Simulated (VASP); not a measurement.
# Shielding tensors and field gradients of ZrO2 (Cubic zirconia), part 3 of 3

Aim: NMR shielding tensors and field gradients of ZrO2 (Cubic zirconia). The cell is of the fluorite type, one of the forms listed for this formula. The start is a cell from a database of measured crystal structures.

VASP 6.6.1, plane waves and PAW; the level of theory is named at each step.

So far. Step 2 (Ground state): The cell has a gap of 3.39 eV on this mesh and a pressure of +7.1 GPa, which holds the misfit of the given cell and coordinates with this functional, and any error of cutoff, mesh and data sets. Spin-orbit coupling is left out, which can shift or reorder these edges.

The database entry behind the starting cell differs from later determinations by our own check (about 0.5 % short), so it need not match the best structure at ambient conditions.

### 4. Another functional, PAW release LDA 64

This step: chemical shifts by linear response (GIPAW), LDA; plane waves and PAW (Zr_sv, O) (VASP 6.6.1).

The functional is changed, to see how much the shieldings depend on it.

INCAR

```
SYSTEM = ZrO2
PREC = Accurate
ENCUT = 560
EDIFF = 1E-09
NELM = 100
ISMEAR = 0
SIGMA = 0.01
LREAL = .FALSE.
ALGO = Normal
GGA = CA
NBANDS = 18
LASPH = .TRUE.
LWAVE = .FALSE.
LCHARG = .FALSE.
KPAR = 2
LCHIMAG = .TRUE.
LEFG = .TRUE.
DQ = 0.001
ICHIBARE = 1
LNMR_SYM_RED = .TRUE.
```

POSCAR

```
ZrO2
1.0
    0.0000000000      2.5350000000      2.5350000000
    2.5350000000      0.0000000000      2.5350000000
    2.5350000000      2.5350000000      0.0000000000
Zr O
1 2
Direct
    0.0000000000      0.0000000000      0.0000000000
    0.7500000000      0.7500000000      0.7500000000
    0.2500000000      0.2500000000      0.2500000000
```

KPOINTS

```
Automatic mesh
0
Gamma
8 8 8
0 0 0
```

Potentials, in the order of the species: Zr_sv and O (LDA family, release 64).

Started as:

```console
mpirun -np 2 vasp_std
```

What it wrote:

```text
[banner, memory and clock lines left out]
running    2 mpi-ranks, on    1 nodes
 distrk:  each k-point on    1 cores,    2 groups
 distr:  one band on    1 cores,    1 groups

 POSCAR found type information on POSCAR ZrO
 POSCAR found :  2 types and       3 ions
 LDA part: xc-table for (Slater(with rela. corr.)+CA(PZ))
 , standard interpolation
 POSCAR, INCAR and KPOINTS ok, starting setup
 FFT: planning ... GRIDC
 FFT: planning ... GRID_SOFT
 FFT: planning ... GRID
 WAVECAR not read
 entering main loop
       N       E                     dE             d eps       ncg     rms          rms(c)
DAV:   1     0.194740548385E+03    0.19474E+03   -0.15097E+04  1044   0.146E+03
DAV:   2    -0.275854457660E+02   -0.22233E+03   -0.21573E+03  1324   0.367E+02
DAV:   3    -0.371595996939E+02   -0.95742E+01   -0.95275E+01  1372   0.745E+01
DAV:   4    -0.375276734138E+02   -0.36807E+00   -0.36784E+00  1500   0.108E+01
DAV:   5    -0.375314026995E+02   -0.37293E-02   -0.37292E-02  1262   0.128E+00    0.251E+01
DAV:   6    -0.315379325529E+02    0.59935E+01   -0.25127E+01  1098   0.410E+01    0.918E+00
DAV:   7    -0.314264550008E+02    0.11148E+00   -0.13627E+00  1390   0.857E+00    0.717E+00
DAV:   8    -0.313599985226E+02    0.66456E-01   -0.24199E-01  1078   0.457E+00    0.996E-01
DAV:   9    -0.313563675177E+02    0.36310E-02   -0.25876E-02  1248   0.125E+00    0.471E-01
DAV:  10    -0.313563880540E+02   -0.20536E-04   -0.38502E-03  1094   0.627E-01    0.218E-01
DAV:  11    -0.313563402473E+02    0.47807E-04   -0.93321E-04  1064   0.296E-01    0.101E-01
DAV:  12    -0.313562991983E+02    0.41049E-04   -0.16019E-04  1102   0.111E-01    0.737E-03
DAV:  13    -0.313562990683E+02    0.13003E-06   -0.29757E-06  1288   0.165E-02    0.396E-03
DAV:  14    -0.313562989805E+02    0.87759E-07   -0.41452E-07  1346   0.478E-03    0.453E-03
DAV:  15    -0.313562989564E+02    0.24116E-07   -0.72041E-08  1158   0.263E-03    0.534E-04
DAV:  16    -0.313562989564E+02    0.19554E-10   -0.79043E-09  1452   0.609E-04
ion   1
     0.0000000    -0.0000000    -0.0000000    -0.0000000    -0.0000000    -0.0000000
     0.0000523    -0.0000000    -0.0000000    -0.0000000    -0.0000000    -0.0000000
     0.0000720    -0.0000000    -0.0000000    -0.0000000    -0.0000000    -0.0000000
     0.0000992    -0.0000000    -0.0000000    -0.0000000    -0.0000000    -0.0000000
     0.0001366    -0.0000000    -0.0000000    -0.0000000    -0.0000000    -0.0000000

     0.0000000    -0.0000000    -0.0000000    -0.0000000    -0.0000000     0.0000000
     0.0000523    -0.0000000    -0.0000000    -0.0000000    -0.0000000     0.0000000
     0.0000720    -0.0000000    -0.0000000    -0.0000000    -0.0000000     0.0000000
     0.0000992    -0.0000000    -0.0000000    -0.0000000    -0.0000000     0.0000000
     0.0001366    -0.0000000    -0.0000000    -0.0000000    -0.0000000     0.0000000

ion   2
     0.0000000    -0.0000000    -0.0000000    -0.0000000    -0.0000000    -0.0000000
     0.0000293    -0.0000000    -0.0000000    -0.0000000    -0.0000000    -0.0000000
     0.0000403    -0.0000000    -0.0000000    -0.0000000    -0.0000000    -0.0000000
     0.0000555    -0.0000000    -0.0000000    -0.0000000    -0.0000000    -0.0000000
     0.0000765    -0.0000000    -0.0000000    -0.0000000    -0.0000000    -0.0000000

     0.0000000    -0.0000000    -0.0000000    -0.0000000    -0.0000000    -0.0000000
     0.0000293    -0.0000000    -0.0000000    -0.0000000    -0.0000000    -0.0000000
     0.0000403    -0.0000000    -0.0000000    -0.0000000    -0.0000000    -0.0000000
     0.0000555    -0.0000000    -0.0000000    -0.0000000    -0.0000000    -0.0000000
     0.0000765    -0.0000000    -0.0000000    -0.0000000    -0.0000000    -0.0000000

ion   3
     0.0000000    -0.0000000    -0.0000000    -0.0000000     0.0000000     0.0000000
     0.0000293    -0.0000000    -0.0000000    -0.0000000     0.0000000     0.0000000
     0.0000403    -0.0000000    -0.0000000    -0.0000000     0.0000000     0.0000000
     0.0000555    -0.0000000    -0.0000000    -0.0000000     0.0000000     0.0000000
     0.0000765    -0.0000000    -0.0000000    -0.0000000     0.0000000     0.0000000

     0.0000000    -0.0000000    -0.0000000    -0.0000000     0.0000000     0.0000000
     0.0000293    -0.0000000    -0.0000000    -0.0000000     0.0000000     0.0000000
     0.0000403    -0.0000000    -0.0000000    -0.0000000     0.0000000     0.0000000
     0.0000555    -0.0000000    -0.0000000    -0.0000000     0.0000000     0.0000000
     0.0000765    -0.0000000    -0.0000000    -0.0000000     0.0000000     0.0000000

   1 F= -.31356299E+02 E0= -.31356299E+02  d E =-.549549-120
DAV:   1    -0.180118142746E+03   -0.18012E+03    0.00000E+00     0   0.000E+00
DAV:   2    -0.180118142746E+03    0.00000E+00    0.00000E+00     0   0.000E+00
BDIR= 1  IDIR= 2  IQ= -1
DAV:   1    -0.360229846916E+03   -0.36023E+03   -0.21363E-02  1200   0.125E+00
DAV:   2    -0.360229923315E+03   -0.76399E-04   -0.76399E-04  1266   0.198E-01
DAV:   3    -0.360229924184E+03   -0.86854E-06   -0.86848E-06  1420   0.157E-02
DAV:   4    -0.360229924205E+03   -0.21454E-07   -0.21467E-07  1356   0.127E-03
DAV:   5    -0.360229924205E+03   -0.97202E-11   -0.10766E-09   946   0.107E-04
       N       E                     dE             d eps       ncg     rms
RMM:   1    -0.855688000091E+02   -0.85569E+02   -0.18462E+02  1557   0.908E+01
RMM:   2    -0.905715189740E+02   -0.50027E+01   -0.12653E+01  2015   0.146E+01
RMM:   3    -0.909369542533E+02   -0.36544E+00   -0.50313E-01  1998   0.287E+00
RMM:   4    -0.909574286610E+02   -0.20474E-01   -0.54077E-02  2080   0.740E-01
RMM:   5    -0.909589433853E+02   -0.15147E-02   -0.24809E-03  2056   0.181E-01
RMM:   6    -0.909590604413E+02   -0.11706E-03   -0.31428E-04  2070   0.531E-02
RMM:   7    -0.909590715239E+02   -0.11083E-04   -0.22125E-05  1907   0.149E-02
RMM:   8    -0.909590725250E+02   -0.10011E-05   -0.25025E-06  1790   0.440E-03
RMM:   9    -0.909590726214E+02   -0.96422E-07   -0.21153E-07  1547   0.135E-03
RMM:  10    -0.909590726324E+02   -0.11016E-07   -0.24809E-08  1280   0.438E-04
RMM:  11    -0.909590726336E+02   -0.11363E-08   -0.27779E-09  1118   0.168E-04
RMM:  12    -0.909590726337E+02   -0.14039E-09   -0.30056E-10  1038   0.782E-05
BDIR= 1  IDIR= 2  IQ=  0
DAV:   1    -0.360236071909E+03   -0.36024E+03   -0.47810E-10   546   0.215E-04
DAV:   2    -0.360236071909E+03    0.83787E-10   -0.41896E-11   528   0.625E-05
       N       E                     dE             d eps       ncg     rms
RMM:   1    -0.856729671990E+02   -0.85673E+02   -0.18570E+02  1557   0.908E+01
RMM:   2    -0.905625609602E+02   -0.48896E+01   -0.12088E+01  2014   0.145E+01
[...]
RMM:   6    -0.873082504391E+02   -0.12142E-03   -0.33670E-04  2125   0.663E-02
RMM:   7    -0.873082634262E+02   -0.12987E-04   -0.26994E-05  2008   0.194E-02
RMM:   8    -0.873082646521E+02   -0.12259E-05   -0.33742E-06  1908   0.606E-03
RMM:   9    -0.873082648103E+02   -0.15824E-06   -0.33736E-07  1644   0.197E-03
RMM:  10    -0.873082648271E+02   -0.16806E-07   -0.46798E-08  1344   0.666E-04
RMM:  11    -0.873082648295E+02   -0.23399E-08   -0.49793E-09  1223   0.252E-04
RMM:  12    -0.873082648297E+02   -0.25182E-09   -0.71293E-10  1179   0.111E-04
BDIR= 3  IDIR= 1  IQ=  0
DAV:   1    -0.360236071909E+03   -0.36024E+03   -0.47825E-10   546   0.215E-04
DAV:   2    -0.360236071909E+03    0.71793E-10   -0.41658E-11   528   0.625E-05
       N       E                     dE             d eps       ncg     rms
RMM:   1    -0.820292028909E+02   -0.82029E+02   -0.16236E+02  1521   0.902E+01
RMM:   2    -0.869288451983E+02   -0.48996E+01   -0.14093E+01  2029   0.147E+01
RMM:   3    -0.872809116231E+02   -0.35207E+00   -0.50661E-01  2027   0.324E+00
RMM:   4    -0.873022514105E+02   -0.21340E-01   -0.58418E-02  2091   0.904E-01
RMM:   5    -0.873037854863E+02   -0.15341E-02   -0.26139E-03  2061   0.217E-01
RMM:   6    -0.873039079691E+02   -0.12248E-03   -0.33972E-04  2060   0.664E-02
RMM:   7    -0.873039210265E+02   -0.13057E-04   -0.27045E-05  1930   0.194E-02
RMM:   8    -0.873039222502E+02   -0.12237E-05   -0.33603E-06  1823   0.605E-03
RMM:   9    -0.873039224085E+02   -0.15835E-06   -0.33657E-07  1573   0.197E-03
RMM:  10    -0.873039224254E+02   -0.16933E-07   -0.46920E-08  1282   0.672E-04
RMM:  11    -0.873039224278E+02   -0.23679E-08   -0.50561E-09  1170   0.256E-04
RMM:  12    -0.873039224281E+02   -0.25321E-09   -0.71638E-10  1117   0.111E-04
BDIR= 3  IDIR= 1  IQ=  1
DAV:   1    -0.360228074998E+03   -0.36023E+03   -0.22661E-02  1260   0.125E+00
DAV:   2    -0.360228153804E+03   -0.78806E-04   -0.78806E-04  1250   0.200E-01
DAV:   3    -0.360228154664E+03   -0.86009E-06   -0.86010E-06  1408   0.159E-02
DAV:   4    -0.360228154672E+03   -0.78987E-08   -0.78435E-08  1348   0.128E-03
DAV:   5    -0.360228154672E+03   -0.32401E-10   -0.72739E-10   940   0.118E-04
       N       E                     dE             d eps       ncg     rms
RMM:   1    -0.820248035067E+02   -0.82025E+02   -0.16233E+02  1521   0.902E+01
RMM:   2    -0.869240297506E+02   -0.48992E+01   -0.14101E+01  2027   0.147E+01
RMM:   3    -0.872762136105E+02   -0.35218E+00   -0.50681E-01  2043   0.324E+00
RMM:   4    -0.872975750634E+02   -0.21361E-01   -0.58499E-02  2125   0.904E-01
RMM:   5    -0.872991122817E+02   -0.15372E-02   -0.26264E-03  2102   0.217E-01
RMM:   6    -0.872992344859E+02   -0.12220E-03   -0.33937E-04  2126   0.664E-02
RMM:   7    -0.872992475518E+02   -0.13066E-04   -0.27072E-05  2008   0.194E-02
RMM:   8    -0.872992487960E+02   -0.12443E-05   -0.34098E-06  1904   0.615E-03
RMM:   9    -0.872992489564E+02   -0.16038E-06   -0.34415E-07  1641   0.201E-03
RMM:  10    -0.872992489735E+02   -0.17069E-07   -0.47312E-08  1344   0.675E-04
RMM:  11    -0.872992489759E+02   -0.23762E-08   -0.50864E-09  1229   0.256E-04
RMM:  12    -0.872992489761E+02   -0.25426E-09   -0.71996E-10  1178   0.111E-04
BDIR= 3  IDIR= 2  IQ= -1
DAV:   1    -0.360229846916E+03   -0.36023E+03   -0.21363E-02  1200   0.125E+00
DAV:   2    -0.360229923315E+03   -0.76399E-04   -0.76399E-04  1266   0.198E-01
DAV:   3    -0.360229924184E+03   -0.86849E-06   -0.86847E-06  1420   0.157E-02
DAV:   4    -0.360229924205E+03   -0.21493E-07   -0.21467E-07  1356   0.127E-03
DAV:   5    -0.360229924205E+03   -0.10459E-09   -0.10763E-09   946   0.107E-04
       N       E                     dE             d eps       ncg     rms
RMM:   1    -0.845090409327E+02   -0.84509E+02   -0.17387E+02  1542   0.906E+01
RMM:   2    -0.897362095886E+02   -0.52272E+01   -0.15170E+01  2018   0.150E+01
RMM:   3    -0.900807561414E+02   -0.34455E+00   -0.53597E-01  2012   0.318E+00
RMM:   4    -0.901017961141E+02   -0.21040E-01   -0.57809E-02  2101   0.862E-01
RMM:   5    -0.901032258715E+02   -0.14298E-02   -0.25999E-03  2078   0.209E-01
RMM:   6    -0.901033388417E+02   -0.11297E-03   -0.30581E-04  2090   0.630E-02
RMM:   7    -0.901033504561E+02   -0.11614E-04   -0.25587E-05  1971   0.190E-02
RMM:   8    -0.901033516608E+02   -0.12048E-05   -0.31964E-06  1879   0.601E-03
RMM:   9    -0.901033518115E+02   -0.15061E-06   -0.33833E-07  1629   0.198E-03
RMM:  10    -0.901033518282E+02   -0.16717E-07   -0.44649E-08  1340   0.669E-04
RMM:  11    -0.901033518304E+02   -0.22189E-08   -0.49600E-09  1197   0.253E-04
RMM:  12    -0.901033518306E+02   -0.24211E-09   -0.66928E-10  1111   0.107E-04
BDIR= 3  IDIR= 2  IQ=  0
DAV:   1    -0.360236071909E+03   -0.36024E+03   -0.47827E-10   546   0.215E-04
DAV:   2    -0.360236071909E+03    0.60140E-10   -0.42032E-11   528   0.625E-05
       N       E                     dE             d eps       ncg     rms
RMM:   1    -0.843898290631E+02   -0.84390E+02   -0.17268E+02  1541   0.906E+01
RMM:   2    -0.897333475462E+02   -0.53435E+01   -0.15868E+01  2019   0.151E+01
RMM:   3    -0.900818070784E+02   -0.34846E+00   -0.54036E-01  1997   0.319E+00
RMM:   4    -0.901032234617E+02   -0.21416E-01   -0.58857E-02  2077   0.867E-01
RMM:   5    -0.901046953213E+02   -0.14719E-02   -0.26012E-03  2041   0.210E-01
RMM:   6    -0.901048102262E+02   -0.11490E-03   -0.31324E-04  2046   0.634E-02
RMM:   7    -0.901048219076E+02   -0.11681E-04   -0.25531E-05  1916   0.190E-02
RMM:   8    -0.901048231151E+02   -0.12075E-05   -0.32020E-06  1817   0.602E-03
RMM:   9    -0.901048232655E+02   -0.15042E-06   -0.33678E-07  1566   0.198E-03
RMM:  10    -0.901048232822E+02   -0.16667E-07   -0.44468E-08  1294   0.668E-04
RMM:  11    -0.901048232844E+02   -0.22031E-08   -0.49239E-09  1141   0.251E-04
RMM:  12    -0.901048232846E+02   -0.24079E-09   -0.66483E-10  1063   0.106E-04
BDIR= 3  IDIR= 2  IQ=  1
DAV:   1    -0.360241961420E+03   -0.36024E+03   -0.21333E-02  1200   0.125E+00
DAV:   2    -0.360242038692E+03   -0.77272E-04   -0.77272E-04  1274   0.198E-01
DAV:   3    -0.360242039518E+03   -0.82550E-06   -0.82543E-06  1398   0.156E-02
DAV:   4    -0.360242039539E+03   -0.21512E-07   -0.21564E-07  1378   0.128E-03
DAV:   5    -0.360242039539E+03   -0.70827E-10   -0.10453E-09   948   0.106E-04
       N       E                     dE             d eps       ncg     rms
RMM:   1    -0.844317857961E+02   -0.84432E+02   -0.17311E+02  1543   0.906E+01
RMM:   2    -0.897371168015E+02   -0.53053E+01   -0.15810E+01  2019   0.151E+01
RMM:   3    -0.900837095866E+02   -0.34659E+00   -0.54165E-01  2011   0.318E+00
RMM:   4    -0.901045057859E+02   -0.20796E-01   -0.56349E-02  2107   0.859E-01
RMM:   5    -0.901059212254E+02   -0.14154E-02   -0.25840E-03  2076   0.209E-01
RMM:   6    -0.901060340916E+02   -0.11287E-03   -0.30630E-04  2092   0.630E-02
RMM:   7    -0.901060457139E+02   -0.11622E-04   -0.25373E-05  1968   0.190E-02
RMM:   8    -0.901060469136E+02   -0.11997E-05   -0.31751E-06  1880   0.599E-03
RMM:   9    -0.901060470629E+02   -0.14924E-06   -0.33631E-07  1627   0.197E-03
RMM:  10    -0.901060470793E+02   -0.16468E-07   -0.43987E-08  1336   0.657E-04
RMM:  11    -0.901060470815E+02   -0.21774E-08   -0.48475E-09  1186   0.248E-04
RMM:  12    -0.901060470817E+02   -0.23944E-09   -0.66101E-10  1117   0.106E-04
       N       E                     dE             d eps       ncg     rms
RLQ:   1    -0.180351844844E+01   -0.18035E+01   -0.10106E+01  1698   0.216E+01
RLQ:   2    -0.189399484095E+01   -0.90476E-01   -0.18567E-01  1797   0.155E+00
RLQ:   3    -0.189991254470E+01   -0.59177E-02   -0.10205E-02  1838   0.269E-01
RLQ:   4    -0.190015025882E+01   -0.23771E-03   -0.44217E-04  1846   0.559E-02
RLQ:   5    -0.190016341318E+01   -0.13154E-04   -0.24619E-05  1735   0.120E-02
RLQ:   6    -0.190016420124E+01   -0.78806E-06   -0.15713E-06  1488   0.283E-03
RLQ:   7    -0.190016426120E+01   -0.59961E-07   -0.12428E-07  1327   0.690E-04
RLQ:   8    -0.190016426606E+01   -0.48589E-08   -0.78393E-09  1122   0.194E-04
RLQ:   9    -0.190016426657E+01   -0.50592E-09   -0.12644E-09   867   0.815E-05
```

The job ended after 5.6 min (2 MPI ranks of Intel Xeon Platinum 8259CL at 2.50GHz (Skylake/Cascade Lake), shared host; peak memory 0.45 GiB).

From OUTCAR (step 4):

```text
The static configuration has the point symmetry O_h .

 Found     29 irreducible k-points:

   NELECT =      24.0000    total number of electrons

  Total       -1.2166274     -1.2166274     -1.2166274      0.0000000     -0.0000000     -0.0000000
  in kB      -59.8279727    -59.8279727    -59.8279727      0.0000000     -0.0000000     -0.0000000
  external PRESSURE =     -59.8279727 kB  Pullay stress =       0.0000000 kB

 POSITION                                       TOTAL-FORCE (eV/Angst)
 -----------------------------------------------------------------------------------
      0.00000      0.00000      0.00000        -0.000000      0.000000      0.000000
      3.80250      3.80250      3.80250         0.000000      0.000000      0.000000
      1.26750      1.26750      1.26750        -0.000000     -0.000000     -0.000000
 -----------------------------------------------------------------------------------
    total drift:                                0.000000      0.000000      0.000000

  ORBITAL MAGNETIC SUSCEPTIBILITY, excluding core contribution
 -------------------------------------------------------------
  Approximate magnetic susceptibility, pGv (10^-6 cm^3/mole)
     1        -15.530239          0.000000          0.000000
     2         -0.000000        -15.530239         -0.000000
     3         -0.000000         -0.000000        -15.530239
 -------------------------------------------------------------
  Approximate magnetic susceptibility, vGv (10^-6 cm^3/mole)
     1         -9.387940          0.000000         -0.000000
     2          0.000000         -9.387940         -0.000000
     3         -0.000000          0.000000         -9.387940

  BDIR labels direction of applied magnetic field (i.e. B0)
  For BDIR==1, B0 along x-axis, etc.
  Induced field listed along cartesian directions for each BDIR
 ------------------------------------------------------------------------------------------
                 EXCLUDING G=0 CONTRIBUTION              INCLUDING G=0 CONTRIBUTION
 ------------------------------------------------------------------------------------------
  ion  BDIR            X           Y           Z                X           Y           Z
          (   iso_shield        span        skew ) (   iso_shield        span        skew )
 ------------------------------------------------------------------------------------------
    1     1    1763.4778      0.0000     -0.0000        1771.7605     -0.0000     -0.0000
          2       0.0000   1763.4778     -0.0000           0.0000   1771.7605     -0.0000
          3       0.0000     -0.0000   1763.4778           0.0000     -0.0000   1771.7605
          (    1763.4778      0.0000      0.0000 ) (    1771.7605      0.0000      0.0000 )

    2     1    -232.3531     -0.0000     -0.0000        -224.0704     -0.0000     -0.0000
          2       0.0000   -232.3531      0.0000           0.0000   -224.0704      0.0000
          3       0.0000      0.0000   -232.3531           0.0000      0.0000   -224.0704
          (    -232.3531      0.0000      0.0000 ) (    -224.0704      0.0000      0.0000 )

    3     1    -232.3531     -0.0000     -0.0000        -224.0704     -0.0000     -0.0000
          2       0.0000   -232.3531     -0.0000           0.0000   -224.0704     -0.0000
          3       0.0000      0.0000   -232.3531           0.0000      0.0000   -224.0704
          (    -232.3531      0.0000      0.0000 ) (    -224.0704      0.0000      0.0000 )
 ------------------------------------------------------------------------------------------

[... 10 parts as in an earlier step ...]

[... 1 further part left out ...]
```

This step gave:

```
free energy (TOTEN)            : -31.36 eV
Fermi energy                   : 7.240 eV
pressure                       : -5.983 GPa
gap on the k-mesh              : 3.262 eV
least direct gap on the k-mesh : 3.695 eV
```

Valence and core; the G = 0 term is that of a spherical sample. NMR shielding, by row:

| atom | isotropic shielding (ppm) | span (ppm) | skew | isotropic shielding without the G = 0 term (ppm) |
| --- | --- | --- | --- | --- |
| Zr1 | 1772 | 0 | - | 1763 |
| O2 | -224.1 | 0 | - | -232.4 |
| O3 | -224.1 | 0 | - | -232.4 |

Electric field gradients, by row:

| atom | Vxx (V/Å²) | Vyy (V/Å²) | Vzz (V/Å²) | asymmetry |
| --- | --- | --- | --- | --- |
| Zr1 | 0 | 0 | 0 | - |
| O2 | 0.002 | 0.002 | -0.004 | - |
| O3 | 0.002 | 0.002 | -0.004 | - |

Against the first run the largest change is -49.7 ppm, on Zr1.

### 5. Summary

This step: chemical shifts by linear response (GIPAW), PBE, LDA; plane waves and PAW (VASP 6.6.1).

Derived from the runs above.

Isotropic shieldings. Cost is wall time times ranks on a shared host. Shieldings by setting:

| run | ENCUT (eV) | k mesh | Zr1 a (ppm) | O2 c (ppm) | cost (core minutes) |
| --- | --- | --- | --- | --- | --- |
| first run | 560 | 8x8x8 | 1821 | -194.9 | 8.93 |
| another functional | 560 | 8x8x8 | 1772 | -224.1 | 11.24 |

### 6. Results

```yaml
zr_isotropic_shielding: 1821.5 ppm
o_isotropic_shielding: -194.9 ppm
```

**Reading.** At PBE the isotropic shieldings are Zr 1821.5 ppm; O -194.9 ppm. In the first run all tensors are isotropic to 0.5 ppm, as the cubic site symmetry asks. In the undistorted cell the field gradients vanish by symmetry; what its table shows is numerical noise. Against the first shielding run, the one with another functional moves the shieldings by at most 50 ppm. Shifts were not obtained, since a shift is the shielding of a reference compound, computed alike, less these values. The G = 0 term is the part set by the sample's shape, taken here for a sphere. Spin-orbit effects on the shifts of and near heavy atoms are left out. No finer mesh was run. The cell is of the fluorite type, one of the forms listed for this formula. The given cell is kept, although it stands at +7.0 GPa at PBE and ENCUT = 560 eV, which holds the mismatch of the given cell with this functional and any basis-set error.

[Lines on the potential files, build, host, timing and source positions are cut from VASP's logs without a mark.]

[Logs are printed without paths, hosts, clocks, repeated set-up lines and the standing remarks that a program may print on its own settings, such as how far it seeks lower states.]

[Hosts, paths, dates, database ids (printed as entryN), source tags and the programs' standing remarks are cut or masked in the printed files.]
